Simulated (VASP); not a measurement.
# MnI2 (P-3m1) in VASP: notebook

Runs on MnI2. Level: r2SCAN. Tasks: single point.

All numbers are computed with VASP 6.6.1; they aren't measurements. Logs are shortened: lines on timing, memory, paths and dates and some standing lists are left out, and cuts for length are marked.

### Step 1. The structure

Symmetry: P-3m1, No. 164, trigonal system. The conventional cell has a = 4.160 Å, b = 4.160 Å, c = 6.820 Å, α = 90.00°, β = 90.00°, γ = 120.00°. I (site symmetry 3m) is surrounded by 3 Mn at 2.95 Å. Mn (site symmetry -3m) has 6 I at 2.95 Å as nearest neighbours.

### Step 2. Single point, r2SCAN, collinear spin, ferromagnetic start

Input file INCAR:

```
SYSTEM = MnI2
PREC     = Accurate       ! precision mode
ENCUT    = 900            ! plane-wave cutoff, eV
EDIFF    = 1E-8           ! SCF threshold, eV
ISMEAR   = 0              ! smearing method
SIGMA    = 0.02           ! smearing width, eV
LREAL    = .FALSE.        ! projectors in reciprocal space
LASPH    = .TRUE.         ! aspherical terms in the spheres
NELM     = 100            ! most SCF steps
ALGO     = Normal         ! electronic algorithm
ISIF     = 2              ! what is computed and relaxed
LWAVE    = .FALSE.        ! write WAVECAR
LCHARG   = .FALSE.        ! write CHGCAR
ISPIN    = 2              ! spin polarisation
MAGMOM   = 0 0 4          ! initial moments
LORBIT   = 11             ! projections on sites
LMAXMIX  = 4              ! l up to which the mixer works
METAGGA  = R2SCAN         ! meta-GGA
LMIXTAU  = .TRUE.       
NBANDS   = 24             ! bands
ADDGRID  = .FALSE.
```

Input file KPOINTS:

```
Automatic mesh
0
G
  9 9 5
  0 0 0
```

Input file POSCAR:

```
MnI2
1.0
    4.1600000000      0.0000000000      0.0000000000
   -2.0800000000      3.6026656797      0.0000000000
    0.0000000000      0.0000000000      6.8200000000
I Mn
2 1
Direct
    0.6666666667      0.3333333333      0.7500000000
    0.3333333333      0.6666666667      0.2500000000
    0.0000000000      0.0000000000      0.0000000000
```

Potentials or basis: VASP PAW PBE potentials, release 64 (I, Mn_pv).

Launch:

```
$ cat potpaw_PBE.64/I/POTCAR potpaw_PBE.64/Mn_pv/POTCAR > POTCAR
$ mpirun -np 1 vasp_std > vasp.out
```

OUTCAR:

```text
SYSTEM = MnI2
   PREC = Accurate
   ENCUT = 900
   EDIFF = 1E-8
   ISMEAR = 0
   LREAL = .FALSE.
   LASPH = .TRUE.
   NELM = 100
   ISIF = 2
   ISPIN = 2
   LORBIT = 11
   METAGGA = R2SCAN

 ion  position               nearest neighbor table
   1  0.667  0.333  0.750-   3 2.95   3 2.95   3 2.95
   2  0.333  0.667  0.250-   3 2.95   3 2.95   3 2.95
   3  0.000  0.000  0.000-   1 2.95   2 2.95   2 2.95   1 2.95   1 2.95   2 2.95

  LATTYP: Found a hexagonal cell.
 ALAT       =     4.1600000000
 C/A-ratio  =     1.6394230769

  Lattice vectors:

 A1 = (   4.1600000000,   0.0000000000,   0.0000000000)
 A2 = (  -2.0800000000,   3.6026656797,   0.0000000000)
 A3 = (   0.0000000000,   0.0000000000,   6.8200000000)

Analysis of symmetry for initial positions (statically):
=====================================================================
 Subroutine PRICEL returns:
 Original cell was already a primitive cell.

 Routine SETGRP: Setting up the symmetry group for a
 hexagonal supercell.

 Subroutine GETGRP returns: Found 12 space group operations
 (whereof 12 operations were pure point group operations)
 out of a pool of 24 trial point group operations.

The static configuration has the point symmetry D_3d.

Analysis of symmetry for dynamics (positions and initial velocities):
=====================================================================
 Subroutine PRICEL returns:
 Original cell was already a primitive cell.

 Routine SETGRP: Setting up the symmetry group for a
 hexagonal supercell.

 Subroutine GETGRP returns: Found 12 space group operations
 (whereof 12 operations were pure point group operations)
 out of a pool of 24 trial point group operations.

The dynamic configuration has the point symmetry D_3d.

Analysis of structural, dynamic, and magnetic symmetry:
=====================================================================
 Subroutine PRICEL returns:
 Original cell was already a primitive cell.

 Routine SETGRP: Setting up the symmetry group for a
 hexagonal supercell.

 Subroutine GETGRP returns: Found 12 space group operations
 (whereof 12 operations were pure point group operations)
 out of a pool of 24 trial point group operations.

The overall configuration has the point symmetry D_3d.

 Subroutine INISYM returns: Found 12 space group operations
 (whereof 12 operations are pure point group operations),
 and found     1 'primitive' translations

[... 122 lines left out ...]
   LHFCALC =     F    Hartree Fock is set to
   AEXX    =    0.0000 exact exchange contribution
   IVDW    =     0    specifies the selected vdW correction
   LEPSILON=     F    determine dielectric tensor
   LRPA    =     F    only Hartree local field effects (RPA)
 spin polarized calculation
 Gauss-broadening in eV      SIGMA  =   0.02
  energy-cutoff  :      900.00
  volume of cell :      102.21
 maximum number of plane-waves:      6303
 NGX is ok and might be reduce to    42
   NGX = 21   NGY = 21   NGZ = 33

 number of electron      27.0000000 magnetization       4.9999988

 Free energy of the ion-electron system (eV)
  ---------------------------------------------------
  ext. energy  EPLUGINS =         0.00000000
  ---------------------------------------------------
  free energy    TOTEN  =       -66.40795313 eV

  energy without entropy =      -66.40795313  energy(sigma->0) =      -66.40795313

 E-fermi :   3.2347     XC(G=0):  -9.0187

 val. band max:        3.1303043713   @ k =   0.0000   0.0000   0.4000
 cond. band min:       5.2637351063   @ k =   0.4444   0.0000   0.0000
 fundamental gap:      2.1334307350
 Fermi energy:         3.2346785101

 spin component 1

 k-point     1 :       0.0000    0.0000    0.0000
  band No.  band energies     occupation
      1     -49.4042      1.00000
      2     -49.4042      1.00000
      3     -49.3956      1.00000
      4      -9.9812      1.00000
      5      -9.2240      1.00000
      6      -1.4809      1.00000
[... 637 lines left out ...]
     23      12.3939      0.00000
     24      12.5296      0.00000

 [... further k-points ...]

 spin component 2

 k-point     1 :       0.0000    0.0000    0.0000
  band No.  band energies     occupation
      1     -43.1191      1.00000
      2     -43.1189      1.00000
      3     -43.1084      1.00000
      4      -9.8590      1.00000
      5      -9.1172      1.00000
      6      -0.9940      1.00000
[... 637 lines left out ...]
     23      12.9006      0.00000
     24      13.0049      0.00000

 [... further k-points ...]

------------------------ aborting loop because EDIFF is reached ----------------------------------------

  FORCE on cell =-STRESS in cart. coord.  units (eV):
  Direction    XX          YY          ZZ          XY          YZ          ZX
  --------------------------------------------------------------------------------------
  -------------------------------------------------------------------------------------
  Total       -0.2948653     -0.2948653     -0.4236110      0.0000000     -0.0000000      0.0000000
  in kB       -4.6220285     -4.6220285     -6.6401238      0.0000000     -0.0000000      0.0000000
  external PRESSURE =      -5.2947269 kB  Pullay stress =       0.0000000 kB

 VOLUME and BASIS-vectors are now :
 -----------------------------------------------------------------------------
  energy-cutoff  :      900.00
  volume of cell :      102.21
      direct lattice vectors                 reciprocal lattice vectors
     4.160000000  0.000000000  0.000000000     0.240384615  0.138786122  0.000000000
    -2.080000000  3.602665680  0.000000000     0.000000000  0.277572245  0.000000000
     0.000000000  0.000000000  6.820000000     0.000000000  0.000000000  0.146627566

 POSITION                                       TOTAL-FORCE (eV/Angst)
 -----------------------------------------------------------------------------------
      2.08000      1.20089      5.11500         0.000000      0.000000      0.353079
     -0.00000      2.40178      1.70500         0.000000      0.000000     -0.353079
      0.00000      0.00000      0.00000        -0.000000      0.000000      0.000000
 -----------------------------------------------------------------------------------
    total drift:                               -0.000000     -0.000000      0.000000

  FREE ENERGIE OF THE ION-ELECTRON SYSTEM (eV)
  ---------------------------------------------------
  free  energy   TOTEN  =       -66.4079531286 eV

  energy  without entropy=      -66.4079531286  energy(sigma->0) =      -66.40795313

 total charge

# of ion       s       p       d       tot
------------------------------------------
    1        1.509   2.836   0.017   4.361
    2        1.509   2.836   0.017   4.361
    3        0.204   6.126   4.879  11.209
--------------------------------------------------
tot          3.221  11.799   4.912  19.932

 magnetization (x)

# of ion       s       p       d       tot
------------------------------------------
    1        0.009   0.062   0.003   0.074
    2        0.009   0.062   0.003   0.074
    3        0.040   0.025   4.438   4.503
--------------------------------------------------
tot          0.058   0.148   4.445   4.651
```

OSZICAR:

```text
N       E                     dE             d eps       ncg     rms          rms(c)
DAV:   1     0.182251714678E+03    0.18225E+03   -0.17250E+04  5048   0.153E+03
DAV:   2    -0.543814362075E+02   -0.23663E+03   -0.22289E+03  5104   0.317E+02
DAV:   3    -0.709781192875E+02   -0.16597E+02   -0.16386E+02  6120   0.832E+01
[... 15 lines left out ...]
DAV:  19    -0.664079531257E+02   -0.52570E-07   -0.14683E-08  5096   0.111E-03    0.693E-04
DAV:  20    -0.664079532114E+02   -0.85702E-07   -0.13052E-08  4080   0.115E-03    0.439E-04
DAV:  21    -0.664079531392E+02    0.72293E-07   -0.41310E-09  3496   0.623E-04    0.220E-04
DAV:  22    -0.664079531212E+02    0.17960E-07   -0.68730E-10  2824   0.202E-04    0.829E-05
DAV:  23    -0.664079531286E+02   -0.74265E-08   -0.12902E-10  2768   0.104E-04
   1 F= -.66407953E+02 E0= -.66407953E+02  d E =-.825568E-16  mag=     5.0000
```

Run time: 41 min. Hardware: 1 thread of Intel Xeon Platinum 8488C (Sapphire Rapids), shared host; peak memory 0.79 GiB.

What came out:

```
Free energy                                           : -66.4080 eV
Pressure                                              : -0.5 GPa
Largest force                                         : 0.353 eV/Å
Band gap on the k mesh                                : 2.13 eV, indirect (least direct gap 2.27 eV)
Net moment                                            : 5.00 μB per cell
Site moments                                          : I +0.07; Mn +4.50 μB
Valence electrons inside the program's atomic spheres : I 4.36; Mn 11.21
```

Forces on the atoms (eV/Å):
```
I    0.000  0.000  0.353
I    0.000  0.000 -0.353
Mn   0.000  0.000  0.000
```

Levels at points of the mesh, in eV from the valence-band top:
Spin up:
```tsv
k point	band 13	band 14	band 15	band 16	band 17	band 18	band 19	band 20
(0.00, 0.00, 0.00)	-0.72	-0.65	-0.14	-0.14	3.40	4.72	6.71	6.71
```
Spin down:
```csv
k point,band 9,band 10,band 11,band 12,band 13,band 14
"(0.00, 0.00, 0.00)",-0.60,-0.60,-0.53,2.50,2.50,2.57
```

Caveat: the PAW data sets were made with another functional, which shifts forces and pressure a little; spin-orbit coupling is left out, which moves the levels of the heavy elements; an odd mesh through Γ misses points on the zone boundary, where band edges often lie; the cell's inner coordinates are idealised or old, which leaves forces on the atoms.

### Step 3. Single point, r2SCAN, collinear spin, ferromagnetic start

INCAR, as its differences from that of step 2:

```diff
@@ -2,6 +2,6 @@
 PREC     = Accurate       ! precision mode
-ENCUT    = 900            ! plane-wave cutoff, eV
-EDIFF    = 1E-8           ! SCF threshold, eV
+ENCUT    = 220            ! plane-wave cutoff, eV
+EDIFF    = 1E-6           ! SCF threshold, eV
 ISMEAR   = 0              ! smearing method
-SIGMA    = 0.02           ! smearing width, eV
+SIGMA    = 0.05           ! smearing width, eV
 LREAL    = .FALSE.        ! projectors in reciprocal space
```

Input file KPOINTS:

```
Automatic mesh
0
G
  2 2 2
  0 0 0
```

POSCAR is that of step 2.

Potentials or basis: VASP PAW PBE potentials, release 64 (I, Mn_pv).

Launch:

```
$ cat potpaw_PBE.64/I/POTCAR potpaw_PBE.64/Mn_pv/POTCAR > POTCAR
$ mpirun -np 1 vasp_std > vasp.out
```

It took 40 s on 1 thread of Intel Xeon Platinum 8488C (Sapphire Rapids), shared host; peak memory 0.15 GiB.

The run converged, but a check on its numbers failed (symmetry, net force, bounds or a known fault of this set-up), so they aren't taken as properties of the crystal.

Caveat: the k mesh is coarse (spacing up to 0.87 Å⁻¹), so the values aren't converged; the cutoff lies under the usual one of these potentials, so the numbers hold a large basis-set error; the PAW data sets were made with another functional, which shifts forces and pressure a little; spin-orbit coupling is left out, which moves the levels of the heavy elements; the cell's inner coordinates are idealised or old, which leaves forces on the atoms.

### Step 4. Single point, r2SCAN, collinear spin, ferromagnetic start

INCAR, as its differences from that of step 3:

```diff
@@ -2,3 +2,3 @@
 PREC     = Accurate       ! precision mode
-ENCUT    = 220            ! plane-wave cutoff, eV
+ENCUT    = 280            ! plane-wave cutoff, eV
 EDIFF    = 1E-6           ! SCF threshold, eV
```

KPOINTS is that of step 3.

POSCAR is that of step 3.

Potentials or basis: VASP PAW PBE potentials, release 64 (I, Mn_pv).

Launch:

```
$ cat potpaw_PBE.64/I/POTCAR potpaw_PBE.64/Mn_pv/POTCAR > POTCAR
$ mpirun -np 1 vasp_std > vasp.out
```

OUTCAR:

```text
SYSTEM = MnI2
   PREC = Accurate
   ENCUT = 280
   EDIFF = 1E-6
   ISMEAR = 0
   LREAL = .FALSE.
   LASPH = .TRUE.
   NELM = 100
   ISIF = 2
   ISPIN = 2
   LORBIT = 11
   METAGGA = R2SCAN

 Found      4 irreducible k-points:

 Following reciprocal coordinates:
            Coordinates               Weight
  0.000000  0.000000  0.000000      1.000000
  0.500000  0.000000  0.000000      3.000000
  0.000000  0.000000  0.500000      1.000000
  0.500000  0.000000  0.500000      3.000000
   k-points           NKPTS =      4   k-points in BZ     NKDIM =      4   number of bands    NBANDS=     24
   number of dos      NEDOS =    301   number of ions     NIONS =      3
   total plane-waves  NPLWV =  23040
[... 307 lines left out ...]
      direct lattice vectors                 reciprocal lattice vectors
     4.160000000  0.000000000  0.000000000     0.240384615  0.138786122  0.000000000
    -2.080000000  3.602665680  0.000000000     0.000000000  0.277572245  0.000000000
     0.000000000  0.000000000  6.820000000     0.000000000  0.000000000  0.146627566

 POSITION                                       TOTAL-FORCE (eV/Angst)
 -----------------------------------------------------------------------------------
      2.08000      1.20089      5.11500         0.000000      0.000000      0.417747
     -0.00000      2.40178      1.70500        -0.000000     -0.000000     -0.417747
      0.00000      0.00000      0.00000         0.000000      0.000000      0.000000
 -----------------------------------------------------------------------------------
    total drift:                               -0.000000      0.000000      0.000000

  FREE ENERGIE OF THE ION-ELECTRON SYSTEM (eV)
  ---------------------------------------------------
  free  energy   TOTEN  =       -65.6200989467 eV

  energy  without entropy=      -65.6200989467  energy(sigma->0) =      -65.62009895

 total charge

# of ion       s       p       d       tot
------------------------------------------
    1        1.497   2.884   0.014   4.394
    2        1.497   2.884   0.014   4.394
    3        0.189   6.128   4.892  11.210
--------------------------------------------------
tot          3.183  11.895   4.920  19.998

 magnetization (x)

# of ion       s       p       d       tot
------------------------------------------
    1        0.007   0.074   0.003   0.085
    2        0.007   0.074   0.003   0.085
    3        0.043   0.023   4.418   4.484
--------------------------------------------------
tot          0.057   0.172   4.425   4.654
```

stdout:

```text
POSCAR found type information on POSCAR I Mn
 POSCAR found :  2 types and       3 ions
 scaLAPACK will be used
 -----------------------------------------------------------------------------
|                                                                             |
|                                                                             |
|     You enforced a specific xc type in the INCAR file but a different       |
|     I HOPE YOU KNOW WHAT YOU ARE DOING!                                     |
|                                                                             |
 -----------------------------------------------------------------------------

 LDA part: xc-table for (None), standard interpolation
 POSCAR, INCAR and KPOINTS ok, starting setup
 FFT: planning ... GRIDC
 FFT: planning ... GRID_SOFT
 FFT: planning ... GRID
 WAVECAR not read
 entering main loop
```

Wall time 61 s (1 thread of Intel Xeon Platinum 8488C (Sapphire Rapids), shared host); peak memory 0.18 GiB.

These settings aren't checked as converged: the numbers below hold their error.

Results:

```
Free energy                                           : -65.6201 eV
Largest force                                         : 0.418 eV/Å
Band gap on the k mesh                                : 2.06 eV, indirect (least direct gap 2.22 eV)
Net moment                                            : 5.00 μB per cell
Site moments                                          : I +0.09; Mn +4.48 μB
Valence electrons inside the program's atomic spheres : I 4.39; Mn 11.21
```

Caveat: the k mesh is coarse (spacing up to 0.87 Å⁻¹), so the values aren't converged; the cutoff is under 1.25 times the usual one of these potentials, so pressure, stress and relaxed cells hold a basis-set (Pulay) error; the PAW data sets were made with another functional, which shifts forces and pressure a little; spin-orbit coupling is left out, which moves the levels of the heavy elements; the cell's inner coordinates are idealised or old, which leaves forces on the atoms.

### Step 5. Single point, r2SCAN, collinear spin, ferromagnetic start

INCAR, as its differences from that of step 4:

```diff
@@ -2,3 +2,3 @@
 PREC     = Accurate       ! precision mode
-ENCUT    = 280            ! plane-wave cutoff, eV
+ENCUT    = 340            ! plane-wave cutoff, eV
 EDIFF    = 1E-6           ! SCF threshold, eV
```

KPOINTS is that of step 4.

POSCAR is that of step 4.

Launch:

```
$ cat potpaw_PBE.64/I/POTCAR potpaw_PBE.64/Mn_pv/POTCAR > POTCAR
$ mpirun -np 1 vasp_std > vasp.out
```

Wall time 1.8 min (1 thread of Intel Xeon Platinum 8488C (Sapphire Rapids), shared host); peak memory 0.2 GiB.

These settings aren't checked as converged: the numbers below hold their error.

What came out:

```yaml
Free_energy: -65.6353 eV
Pressure: 1.8 GPa
Largest_force: 0.416 eV/Å
Band_gap_on_the_k_mesh: 2.07 eV, indirect (least direct gap 2.23 eV)
Net_moment: 5.00 μB per cell
Site_moments: I +0.09; Mn +4.48 μB
Valence_electrons_inside_the_program's_atomic_spheres: I 4.40; Mn 11.20
```

Caveat: the k mesh is coarse (spacing up to 0.87 Å⁻¹), so the values aren't converged; the PAW data sets were made with another functional, which shifts forces and pressure a little; spin-orbit coupling is left out, which moves the levels of the heavy elements; the cell's inner coordinates are idealised or old, which leaves forces on the atoms.

### Step 6. Single point, r2SCAN, collinear spin, ferromagnetic start

INCAR, as its differences from that of step 5:

```diff
@@ -2,3 +2,3 @@
 PREC     = Accurate       ! precision mode
-ENCUT    = 340            ! plane-wave cutoff, eV
+ENCUT    = 220            ! plane-wave cutoff, eV
 EDIFF    = 1E-6           ! SCF threshold, eV
```

Input file KPOINTS:

```
Automatic mesh
0
G
  3 3 2
  0 0 0
```

POSCAR is that of step 5.

Potentials or basis: VASP PAW PBE potentials, release 64 (I, Mn_pv).

Launch:

```
$ cat potpaw_PBE.64/I/POTCAR potpaw_PBE.64/Mn_pv/POTCAR > POTCAR
$ mpirun -np 1 vasp_std > vasp.out
```

Wall time 45 s (1 thread of Intel Xeon Platinum 8488C (Sapphire Rapids), shared host); peak memory 0.15 GiB.

The run converged, but a check on its numbers failed (symmetry, net force, bounds or a known fault of this set-up), so they aren't taken as properties of the crystal.

Caveat: the k mesh is coarse (spacing up to 0.58 Å⁻¹), so the values aren't converged; the cutoff lies under the usual one of these potentials, so the numbers hold a large basis-set error; the PAW data sets were made with another functional, which shifts forces and pressure a little; spin-orbit coupling is left out, which moves the levels of the heavy elements; an odd mesh through Γ misses points on the zone boundary, where band edges often lie; the cell's inner coordinates are idealised or old, which leaves forces on the atoms.

### Step 7. For comparison

An earlier run on the cell as given: functional PBEsol; potentials or basis VASP PAW PBE potentials, release 64 (I, Mn_pv); cutoff 520 eV; k mesh 7 × 7 × 4; occupations fermi-dirac, width 0.05 eV; collinear spin, ferromagnetic start; starting moments [0.0, 0.0, 4.0] μB.

* Pressure: -2.5 GPa
* Largest force: 0.526 eV/Å
* Band gap on the k mesh: 1.10 eV, indirect (least direct gap 1.25 eV)
* Net moment: 5.00 μB per cell
* Site moments: I +0.09; Mn +4.38 μB
* Valence electrons inside the program's atomic spheres: I 4.28; Mn 11.24
